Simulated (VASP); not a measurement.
# Si32Cl (a cell with a defect) in VASP: notebook, part 2 of 2

VASP 6.6.1.

### Step 3. Single point, PBE

File INCAR:

```
SYSTEM = Si32Cl
PREC     = Accurate       ! precision mode
ENCUT    = 400            ! plane-wave cutoff, eV
EDIFF    = 1E-6           ! SCF threshold, eV
ISMEAR   = -1             ! smearing method
SIGMA    = 0.01           ! smearing width, eV
LREAL    = Auto         
LASPH    = .True.         ! aspherical terms in the spheres
NELM     = 120            ! most SCF steps
ALGO     = Normal         ! electronic algorithm
ISIF     = 2              ! what is computed and relaxed
LWAVE    = .False.        ! write WAVECAR
LCHARG   = .False.        ! write CHGCAR
GGA      = PE             ! functional
NELECT   = 134.0        
NBANDS   = 90             ! bands
GGA_COMPAT= .False.
```

File KPOINTS:

```
Automatic mesh
0
Gamma
  1 1 1
  0.25 0.25 0.25
```

File POSCAR:

```
Si32Cl
1.0
   -5.4697269700      5.4697269700      5.4697269700
    5.4697269700     -5.4697269700      5.4697269700
    5.4697269700      5.4697269700     -5.4697269700
Si Cl
32 1
Direct
    0.0032731542      0.0047961244      0.2498953866
    0.0042280461      0.2518380254      0.0010826889
    0.0037940843      0.5049447171      0.7506450508
   -0.0075052444      0.7567348140      0.5009944540
    0.2547932561      0.0112187449     -0.0049021685
    0.2543271554      0.2534124779      0.7534951607
    0.2513696470      0.4944237852      0.5105995706
    0.2509536506      0.7516526995      0.1654090168
    0.5185242260      0.0212742531      0.7876493758
    0.5020568680      0.2530003226      0.4994836696
    0.5011041489      0.5066632850      0.2496446966
    0.5153874153      0.7560259337     -0.0128626656
    0.7513411139      0.0047953149      0.4985882128
    0.7621557329      0.2646929020      0.2653873039
    0.7509079260      0.5037905862     -0.0002911429
    0.7548243237      0.7548131174      0.7484090399
    0.0042703171      0.0094183238      0.5020669304
    0.0032684094      0.2557847709      0.2523795973
   -0.0074676708      0.4929065953     -0.0092775494
    0.0036852316      0.7559436003      0.7521393557
    0.2511069401      0.0140334170      0.2392039041
    0.2544806200      0.2581653884      0.0001404290
    0.2546454536      0.5004228843      0.7582698420
    0.2512345078      0.7567279567      0.5847253041
    0.5155143519      0.0163367712      0.0271558730
    0.5010230048      0.2517135642      0.7504290734
    0.5026005669      0.5065648711      0.5017605640
    0.5179522949      0.7543191578      0.2295202070
    0.7514846677      0.0036704350      0.7514286310
    0.7545601795      0.2571089721      0.5053896252
    0.7508819135      0.5043347802      0.2500280872
    0.7621877772      0.7547506779     -0.0041943170
    0.3643505934     -0.1886802546      0.4318121658
```

Potentials or basis: VASP PAW PBE potentials, release 64 (Si, Cl).

Command:

```sh
$ cat potpaw_PBE.64/Si/POTCAR potpaw_PBE.64/Cl/POTCAR > POTCAR
$ mpirun -np 1 vasp_std > vasp.out
```

OUTCAR:

```text
SYSTEM = Si32Cl
   PREC = Accurate
   ENCUT = 400
   EDIFF = 1E-6
   ISMEAR = -1
   LREAL = Auto
   LASPH = .True.
   NELM = 120
   ISIF = 2
   GGA = PE
   NELECT = 134.0

 ion  position               nearest neighbor table
   1  0.003  0.005  0.250-  32 2.36  21 2.36  18 2.37  17 2.37
   2  0.004  0.252  0.001-  22 2.35  19 2.36  29 2.37  18 2.37
   3  0.004  0.505  0.751-  30 2.34  19 2.35  23 2.37  20 2.37
   4  0.992  0.757  0.501-  24 2.31  20 2.35  31 2.35  17 2.36
   5  0.255  0.011  0.995-  21 2.32  22 2.33  25 2.37  20 2.37
   6  0.254  0.253  0.753-  22 2.32  23 2.32  26 2.35  17 2.35
[... 345 lines left out ...]
  Total        1.7943953      2.2898205      2.2982794      5.8745620     -5.1865747     -5.8925169
  in kB        4.3920954      5.6047350      5.6254395     14.3790149    -12.6950461    -14.4229627
  external PRESSURE =       5.2074233 kB  Pullay stress =       0.0000000 kB

 VOLUME and BASIS-vectors are now :
 -----------------------------------------------------------------------------
  energy-cutoff  :      400.00
  volume of cell :      654.57
      direct lattice vectors                 reciprocal lattice vectors
    -5.469726970  5.469726970  5.469726970     0.000000000  0.091412241  0.091412241
     5.469726970 -5.469726970  5.469726970     0.091412241  0.000000000  0.091412241
     5.469726970  5.469726970 -5.469726970     0.091412241  0.091412241  0.000000000

 POSITION                                       TOTAL-FORCE (eV/Angst)
 -----------------------------------------------------------------------------------
      1.37519      1.35853     -1.32272        -0.002675     -0.000912     -0.000876
      1.36028     -1.34844      1.39469         0.013617     -0.000314      0.015444
      6.84698      1.36467     -1.32316        -0.003910     -0.017688      0.003217
      1.45076      4.02985      6.82751        -0.008182     -0.002242      0.011971
      4.11063      6.77520     -3.98790         0.006465     -0.010304      0.005682
      4.11641      4.12642     -1.34422        -0.008452     -0.003311      0.002106
[... 25 lines left out ...]
      5.40611      5.48746      2.85045         0.017962      0.005031     -0.009203
      4.80669     -0.08290      4.06870         0.002971      0.007834      0.007262
 -----------------------------------------------------------------------------------
    total drift:                               -0.009973      0.004469     -0.016962

  FREE ENERGIE OF THE ION-ELECTRON SYSTEM (eV)
  ---------------------------------------------------
  free  energy   TOTEN  =      -177.6927618898 eV

  energy  without entropy=     -177.6927618898  energy(sigma->0) =     -177.69276189
```

stdout:

```text
POSCAR found type information on POSCAR SiCl
 POSCAR found :  2 types and      33 ions
 scaLAPACK will be used
 LDA part: xc-table for (Slater+PW92), standard interpolation
 POSCAR, INCAR and KPOINTS ok, starting setup
 FFT: planning ... GRIDC
 FFT: planning ... GRID_SOFT
 FFT: planning ... GRID
 WAVECAR not read
 entering main loop
 the old and the new charge density differ
 old charge density:   135.00000 new  134.00000
    0.221E+01
```

Run time: 4.2 min. Hardware: 1 thread of Intel Xeon 8259CL, shared host; peak memory 0.56 GiB.

Results:

* Free energy: -177.6928 eV
* Largest force: 0.026 eV/Å

Forces in eV/Å, atoms in the order of the input:
```
Si  -0.003 -0.001 -0.001
Si   0.014  0.000  0.015
Si  -0.004 -0.018  0.003
Si  -0.008 -0.002  0.012
Si   0.006 -0.010  0.006
Si  -0.008 -0.003  0.002
Si   0.018  0.006 -0.003
Si   0.014  0.005 -0.009
Si   0.001 -0.005 -0.014
Si  -0.002  0.007  0.011
Si   0.003  0.006  0.007
Si   0.015 -0.012 -0.017
Si   0.005  0.001  0.001
Si  -0.015 -0.006 -0.003
Si   0.004 -0.004  0.002
Si   0.006 -0.003  0.003
Si  -0.007  0.013  0.000
Si  -0.004 -0.001 -0.002
Si  -0.008  0.003  0.002
Si  -0.001  0.019 -0.013
Si  -0.003  0.002 -0.002
Si  -0.003 -0.003 -0.005
Si   0.001 -0.006  0.005
Si  -0.017 -0.007  0.008
Si  -0.014 -0.015 -0.002
Si  -0.001  0.002  0.006
Si  -0.001 -0.004 -0.014
Si  -0.009  0.010 -0.001
Si   0.000  0.001 -0.001
Si  -0.001  0.005  0.008
Si  -0.001  0.008 -0.004
Si   0.018  0.005 -0.009
Cl   0.003  0.008  0.007
```

Levels at points of the mesh, in eV from the Fermi level:
| k point | band 65 | band 66 | band 67 | band 68 | band 69 | band 70 |
| --- | --- | --- | --- | --- | --- | --- |
| (0.25, 0.25, 0.25) | -0.32 | -0.28 | -0.26 | 1.24 | 1.41 | 1.74 |

Caveat: the k points lie up to 0.81 Å⁻¹ apart, too coarse for converged energies, forces and pressures; the cell carries a net charge on a neutralising background, which shifts energy and pressure; the cell is charged against a uniform background, so pressure and absolute levels hang on convention.

### Step 4. Single point, LDA

File INCAR:

```
  PREC = Accurate
  ENCUT = 400
  EDIFF = 1E-6
  ISMEAR = -1
  SIGMA = 0.01
  LREAL = Auto
  LASPH = T
  NELM = 120
  ALGO = Normal
  ISIF = 2
  LWAVE = F
  LCHARG = T
  LELF = T
  LVHAR = T
  NELECT = 134.0
  NBANDS = 90
  GGA_COMPAT = F
```

KPOINTS is that of step 3.

POSCAR: that of step 3 with these lines changed.

```diff
@@ -2,5 +2,5 @@
 1.0
-   -5.4697269700      5.4697269700      5.4697269700
-    5.4697269700     -5.4697269700      5.4697269700
-    5.4697269700      5.4697269700     -5.4697269700
+   -5.4697269702      5.4697269702      5.4697269702
+    5.4697269702     -5.4697269702      5.4697269702
+    5.4697269702      5.4697269702     -5.4697269702
 Si Cl
```

Potentials or basis: VASP PAW LDA potentials, release 64 (Si, Cl).

Command:

```sh
$ cat potpaw_LDA.64/Si/POTCAR potpaw_LDA.64/Cl/POTCAR > POTCAR
$ mpirun -np 1 vasp_std > vasp.out
```

OUTCAR:

```text
PREC = Accurate
   ENCUT = 400
   EDIFF = 1E-6
   ISMEAR = -1
   LREAL = Auto
   LASPH = T
   NELM = 120
   ISIF = 2
   NELECT = 134.0

 ion  position               nearest neighbor table
   1  0.003  0.005  0.250-  32 2.36  21 2.36  18 2.37  17 2.37
   2  0.004  0.252  0.001-  22 2.35  19 2.36  29 2.37  18 2.37
   3  0.004  0.505  0.751-  30 2.34  19 2.35  23 2.37  20 2.37
   4  0.992  0.757  0.501-  24 2.31  20 2.35  31 2.35  17 2.36
   5  0.255  0.011  0.995-  21 2.32  22 2.33  25 2.37  20 2.37
   6  0.254  0.253  0.753-  22 2.32  23 2.32  26 2.35  17 2.35
   7  0.251  0.494  0.511-  23 2.32  24 2.35  18 2.36  27 2.38
   8  0.251  0.752  0.165-  33 2.16  19 2.31  21 2.35  28 2.39
   9  0.519  0.021  0.788-  25 2.29  26 2.37  24 2.39  29 2.39  33 2.79
  10  0.502  0.253  0.499-  30 2.36  21 2.37  26 2.38  27 2.39
  11  0.501  0.507  0.250-  22 2.35  31 2.37  28 2.37  27 2.38
  12  0.515  0.756  0.987-  28 2.29  32 2.32  25 2.37  23 2.37
  13  0.751  0.005  0.499-  30 2.36  17 2.37  28 2.39  29 2.40
  14  0.762  0.265  0.265-  25 2.32  30 2.32  18 2.36  31 2.36
  15  0.751  0.504  1.000-  19 2.35  32 2.36  31 2.37  26 2.37
[... 10 lines left out ...]
  26  0.501  0.252  0.750-   6 2.35  15 2.37   9 2.37  10 2.38
  27  0.503  0.507  0.502-  16 2.36   7 2.38  11 2.38  10 2.39
  28  0.518  0.754  0.230-  12 2.29  11 2.37   8 2.39  13 2.39  33 2.79
  29  0.751  0.004  0.751-  16 2.36   2 2.37   9 2.39  13 2.40
  30  0.755  0.257  0.505-  14 2.32   3 2.34  13 2.36  10 2.36
  31  0.751  0.504  0.250-   4 2.35  14 2.36  15 2.37  11 2.37
  32  0.762  0.755  0.996-  12 2.32  16 2.32   1 2.36  15 2.36
  33  0.364  0.811  0.432-  24 2.16   8 2.16   9 2.79  28 2.79

  LATTYP: Found a body centered cubic cell.
 ALAT       =    10.9394539404

  Lattice vectors:

 A1 = (  -5.4697269702,   5.4697269702,   5.4697269702)
 A2 = (   5.4697269702,  -5.4697269702,   5.4697269702)
 A3 = (   5.4697269702,   5.4697269702,  -5.4697269702)

Analysis of symmetry for initial positions (statically):
=====================================================================
[... 186 lines left out ...]
   LORBIT       =      0    0 simple, 1 ext, 2 COOP (PROOUT), +10 PAW based schemes
   GGA     = CA    functional components
   LHFCALC =     F    Hartree Fock is set to
   AEXX    =    0.0000 exact exchange contribution
   IVDW    =     0    specifies the selected vdW correction
   LEPSILON=     F    determine dielectric tensor
   LRPA    =     F    only Hartree local field effects (RPA)
 non-spin polarized calculation
  energy-cutoff  :      400.00
  volume of cell :      654.57
 maximum number of plane-waves:     11872
 NGX is ok and might be reduce to    64
   NGX = 31   NGY = 31   NGZ = 31

 number of electron     133.9999998 magnetization

 Free energy of the ion-electron system (eV)
  ---------------------------------------------------
  ext. energy  EPLUGINS =         0.00000000
  ---------------------------------------------------
  free energy    TOTEN  =      -195.51354200 eV

  energy without entropy =     -195.51354200  energy(sigma->0) =     -195.51354200

 E-fermi :   5.4676     XC(G=0):  -9.6185

 val. band max:        5.1653991773   @ k =   0.2500   0.2500   0.2500
 cond. band min:       6.5845833366   @ k =   0.2500   0.2500   0.2500
 fundamental gap:      1.4191841593
 Fermi energy:         5.4675881563

 k-point     1 :       0.2500    0.2500    0.2500
  band No.  band energies     occupation
      1     -12.0208      2.00000
      2      -5.6300      2.00000
      3      -5.2743      2.00000
      4      -5.2503      2.00000
      5      -4.9425      2.00000
      6      -4.5074      2.00000
[... 71 lines left out ...]
     78       7.4973      0.00000
     79       7.5540      0.00000
 [bands above 79 left out]

------------------------ aborting loop because EDIFF is reached ----------------------------------------

  FORCE on cell =-STRESS in cart. coord.  units (eV):
  Direction    XX          YY          ZZ          XY          YZ          ZX
  --------------------------------------------------------------------------------------
  -------------------------------------------------------------------------------------
  Total      -12.6338939    -12.1089207    -12.0995247      5.5734772     -4.9906749     -5.5921329
  in kB      -30.9236587    -29.6386953    -29.6156969     13.6420575    -12.2155473    -13.6877207
  external PRESSURE =     -30.0593503 kB  Pullay stress =       0.0000000 kB

 VOLUME and BASIS-vectors are now :
 -----------------------------------------------------------------------------
  energy-cutoff  :      400.00
  volume of cell :      654.57
      direct lattice vectors                 reciprocal lattice vectors
    -5.469726970  5.469726970  5.469726970     0.000000000  0.091412241  0.091412241
     5.469726970 -5.469726970  5.469726970     0.091412241  0.000000000  0.091412241
     5.469726970  5.469726970 -5.469726970     0.091412241  0.091412241  0.000000000

 POSITION                                       TOTAL-FORCE (eV/Angst)
 -----------------------------------------------------------------------------------
      1.37519      1.35853     -1.32272        -0.005097     -0.006790      0.004105
      1.36028     -1.34844      1.39469         0.009448     -0.004445      0.016834
      6.84698      1.36467     -1.32316         0.001113     -0.009852     -0.001353
      1.45076      4.02985      6.82751        -0.001771      0.025780      0.009891
      4.11063      6.77520     -3.98790         0.020268     -0.002098     -0.002275
      4.11641      4.12642     -1.34422         0.005302     -0.002460      0.002128
[... 25 lines left out ...]
      5.40611      5.48746      2.85045         0.021181     -0.012379     -0.012308
      4.80669     -0.08290      4.06870         0.002863      0.010221      0.009565
 -----------------------------------------------------------------------------------
    total drift:                               -0.010273      0.004606     -0.017360

  FREE ENERGIE OF THE ION-ELECTRON SYSTEM (eV)
  ---------------------------------------------------
  free  energy   TOTEN  =      -195.5135419996 eV

  energy  without entropy=     -195.5135419996  energy(sigma->0) =     -195.51354200
```

OSZICAR:

```text
N       E                     dE             d eps       ncg     rms          rms(c)
DAV:   1     0.302918340676E+03    0.30292E+03   -0.44172E+04   180   0.100E+03
DAV:   2    -0.161412086585E+03   -0.46433E+03   -0.43763E+03   214   0.170E+02
DAV:   3    -0.198962280985E+03   -0.37550E+02   -0.36587E+02   224   0.436E+01
[... 12 lines left out ...]
DAV:  16    -0.195513545571E+03   -0.16561E-05   -0.27734E-05   256   0.181E-02    0.741E-02
DAV:  17    -0.195513548280E+03   -0.27093E-05   -0.22703E-05   200   0.915E-03    0.665E-02
DAV:  18    -0.195513542991E+03    0.52892E-05   -0.46660E-06   160   0.581E-03    0.366E-02
DAV:  19    -0.195513541916E+03    0.10746E-05   -0.14502E-05   192   0.785E-03    0.392E-03
DAV:  20    -0.195513542000E+03   -0.83406E-07   -0.99679E-07   144   0.231E-03
   1 F= -.19551354E+03 E0= -.19551354E+03  d E =-.512080E-13
```

Wall time 3.8 min (1 thread of Intel Xeon 8259CL, shared host); peak memory 0.41 GiB.

Results:

| Property | Result |
| --- | --- |
| Free energy | -195.5135 eV |
| Largest force | 0.118 eV/Å |

Forces on the atoms (eV/Å):
```
Si  -0.005 -0.007  0.004
Si   0.009 -0.004  0.017
Si   0.001 -0.010 -0.001
Si  -0.002  0.026  0.010
Si   0.020 -0.002 -0.002
Si   0.005 -0.002  0.002
Si   0.048  0.007  0.008
Si   0.069  0.084 -0.034
Si  -0.033 -0.028 -0.031
Si  -0.015  0.012  0.004
Si   0.004 -0.003  0.009
Si   0.028  0.006 -0.027
Si   0.011 -0.015 -0.017
Si  -0.018 -0.009 -0.021
Si  -0.001 -0.006  0.003
Si   0.013  0.005 -0.004
Si  -0.003  0.015 -0.004
Si  -0.001  0.004 -0.008
Si  -0.014  0.002  0.030
Si  -0.005  0.013 -0.005
Si  -0.033  0.013 -0.001
Si  -0.016 -0.003 -0.004
Si  -0.012 -0.013  0.013
Si  -0.072 -0.033  0.088
Si  -0.027 -0.025  0.016
Si  -0.001  0.004 -0.003
Si   0.012 -0.011 -0.008
Si   0.026 -0.007 -0.023
Si  -0.006 -0.017 -0.018
Si  -0.009 -0.001  0.015
Si   0.004  0.008 -0.006
Si   0.021 -0.012 -0.012
Cl   0.003  0.010  0.010
```

Levels at points of the mesh, in eV from the Fermi level:
| k point | band 63 | band 64 | band 65 | band 66 | band 67 | band 68 | band 69 | band 70 | band 71 | band 72 |
| --- | --- | --- | --- | --- | --- | --- | --- | --- | --- | --- |
| (0.25, 0.25, 0.25) | -0.45 | -0.45 | -0.36 | -0.33 | -0.30 | 1.12 | 1.28 | 1.60 | 1.61 | 1.67 |

Caveat: the k points lie up to 0.81 Å⁻¹ apart, too coarse for converged energies, forces and pressures; the cell carries a net charge on a neutralising background, which shifts energy and pressure; the cell is charged against a uniform background, so pressure and absolute levels hang on convention.

### Step 5. Single point, PBE

File INCAR:

```
SYSTEM = Si32Cl
  PREC = Accurate
  ENCUT = 400
  EDIFF = 1E-6
  ISMEAR = -1
  SIGMA = 0.01
  LREAL = Auto
  LASPH = .True.
  NELM = 120
  ALGO = Normal
  ISIF = 2
  LWAVE = .False.
  LCHARG = .False.
  GGA = PE
  NBANDS = 90
  NELECT = 134.0
  GGA_COMPAT = .False.
```

KPOINTS is that of step 4.

POSCAR is that of step 4.

Potentials or basis: VASP PAW PBE potentials, release 64 (Si, Cl).

Command:

```sh
$ cat potpaw_PBE.64/Si/POTCAR potpaw_PBE.64/Cl/POTCAR > POTCAR
$ mpirun -np 1 vasp_std > vasp.out
```

Run time: 3.8 min. Hardware: 1 thread of Intel Xeon 8259CL, shared host; peak memory 0.56 GiB.

Results (log left out):

```
Free energy   : -177.6928 eV
Largest force : 0.026 eV/Å
```

Forces in eV/Å, atoms in the order of the input:
```
Si  -0.003 -0.001 -0.001
Si   0.014  0.000  0.015
Si  -0.004 -0.018  0.003
Si  -0.008 -0.002  0.012
Si   0.006 -0.010  0.006
Si  -0.008 -0.003  0.002
Si   0.018  0.006 -0.003
Si   0.014  0.005 -0.009
Si   0.001 -0.005 -0.014
Si  -0.002  0.007  0.011
Si   0.003  0.006  0.007
Si   0.015 -0.012 -0.017
Si   0.005  0.001  0.001
Si  -0.015 -0.006 -0.003
Si   0.004 -0.004  0.002
Si   0.006 -0.003  0.003
Si  -0.007  0.013  0.000
Si  -0.004 -0.001 -0.002
Si  -0.008  0.003  0.002
Si  -0.001  0.019 -0.013
Si  -0.003  0.002 -0.002
Si  -0.003 -0.003 -0.005
Si   0.001 -0.006  0.005
Si  -0.017 -0.007  0.008
Si  -0.014 -0.015 -0.002
Si  -0.001  0.002  0.006
Si  -0.001 -0.004 -0.014
Si  -0.009  0.010 -0.001
Si   0.000  0.001 -0.001
Si  -0.001  0.005  0.008
Si  -0.001  0.008 -0.004
Si   0.018  0.005 -0.009
Cl   0.003  0.008  0.007
```

Levels at points of the mesh, in eV from the Fermi level:
```
           k point  band 63  band 64  band 65  band 66  band 67  band 68  band 69  band 70  band 71  band 72
(0.25, 0.25, 0.25)    -0.41    -0.41    -0.32    -0.28    -0.26     1.24     1.41     1.74     1.75     1.81
```

Caveat: the k points lie up to 0.81 Å⁻¹ apart, too coarse for converged energies, forces and pressures; the cell carries a net charge on a neutralising background, which shifts energy and pressure; the cell is charged against a uniform background, so pressure and absolute levels hang on convention.

### Step 6. Single point, r2SCAN

POSCAR is that of step 5.

File INCAR.step1:

```
SYSTEM = Si32Cl
PREC = Accurate
ENCUT = 440
ISMEAR = -1
SIGMA = 0.01
LREAL = Auto
LASPH = .True.
NELM = 120
NBANDS = 90
NELECT = 134.0
GGA = PE
ALGO = Normal
EDIFF = 1E-5
LWAVE = .True.
LCHARG = .False.
GGA_COMPAT = .False.
```

File INCAR.step2:

```
SYSTEM = Si32Cl
PREC = Accurate
ENCUT = 440
EDIFF = 1E-6
ISMEAR = -1
SIGMA = 0.01
LREAL = Auto
LASPH = .True.
NELM = 120
ALGO = Normal
ISIF = 2
LWAVE = .False.
LCHARG = .True.
METAGGA = R2SCAN
LMIXTAU = .True.
LELF = .True.
LVHAR = .True.
NBANDS = 90
NELECT = 134.0
ISTART = 1
GGA_COMPAT = .False.
```

KPOINTS is that of step 5.

Potentials or basis: VASP PAW PBE potentials, release 64 (Si, Cl).

Command:

```sh
$ cat potpaw_PBE.64/Si/POTCAR potpaw_PBE.64/Cl/POTCAR > POTCAR
$ cp INCAR.step1 INCAR
$ mpirun -np 1 vasp_std > vasp.out
$ cp INCAR.step2 INCAR
$ mpirun -np 1 vasp_std > vasp.out
```

It took 15 min on 1 thread of Intel Xeon 8259CL, shared host; peak memory 0.77 GiB.

It converged, with:

```yaml
Free_energy: -289.2233 eV
Largest_force: 0.329 eV/Å
```

Forces in eV/Å, atoms in the order of the input:
```
Si  -0.015 -0.004  0.005
Si   0.016 -0.006  0.030
Si  -0.022 -0.032 -0.041
Si  -0.020  0.068  0.021
Si   0.066  0.001  0.000
Si   0.013 -0.009  0.009
Si   0.074  0.010 -0.021
Si   0.191  0.230 -0.128
Si   0.040  0.019 -0.079
Si  -0.011  0.006  0.021
Si  -0.017 -0.005  0.015
Si   0.050  0.076 -0.055
Si  -0.006  0.005  0.036
Si  -0.029 -0.019 -0.040
Si   0.000 -0.004  0.018
Si   0.006  0.016  0.007
Si  -0.010  0.028 -0.008
Si   0.008  0.004 -0.004
Si   0.002  0.010  0.073
Si   0.019 -0.025 -0.026
Si  -0.061 -0.014  0.001
Si  -0.025  0.002 -0.011
Si  -0.058 -0.009  0.017
Si  -0.193 -0.127  0.234
Si  -0.049 -0.053  0.085
Si   0.018  0.011 -0.006
Si   0.008  0.004 -0.014
Si  -0.048 -0.055  0.023
Si   0.012  0.038  0.001
Si  -0.002  0.007  0.028
Si   0.005  0.022 -0.004
Si   0.034 -0.029 -0.023
Cl   0.002 -0.162 -0.165
```

Levels at points of the mesh, in eV from the Fermi level:
```tsv
k point	band 64	band 65	band 66	band 67	band 68	band 69	band 70	band 71
(0.25, 0.25, 0.25)	-0.41	-0.32	-0.27	-0.24	1.49	1.68	2.02	2.03
```

Caveat: the k points lie up to 0.81 Å⁻¹ apart, too coarse for converged energies, forces and pressures; the cell carries a net charge on a neutralising background, which shifts energy and pressure; the cell is charged against a uniform background, so pressure and absolute levels hang on convention; the PAW data sets were made with another functional, which shifts forces and pressure a little.
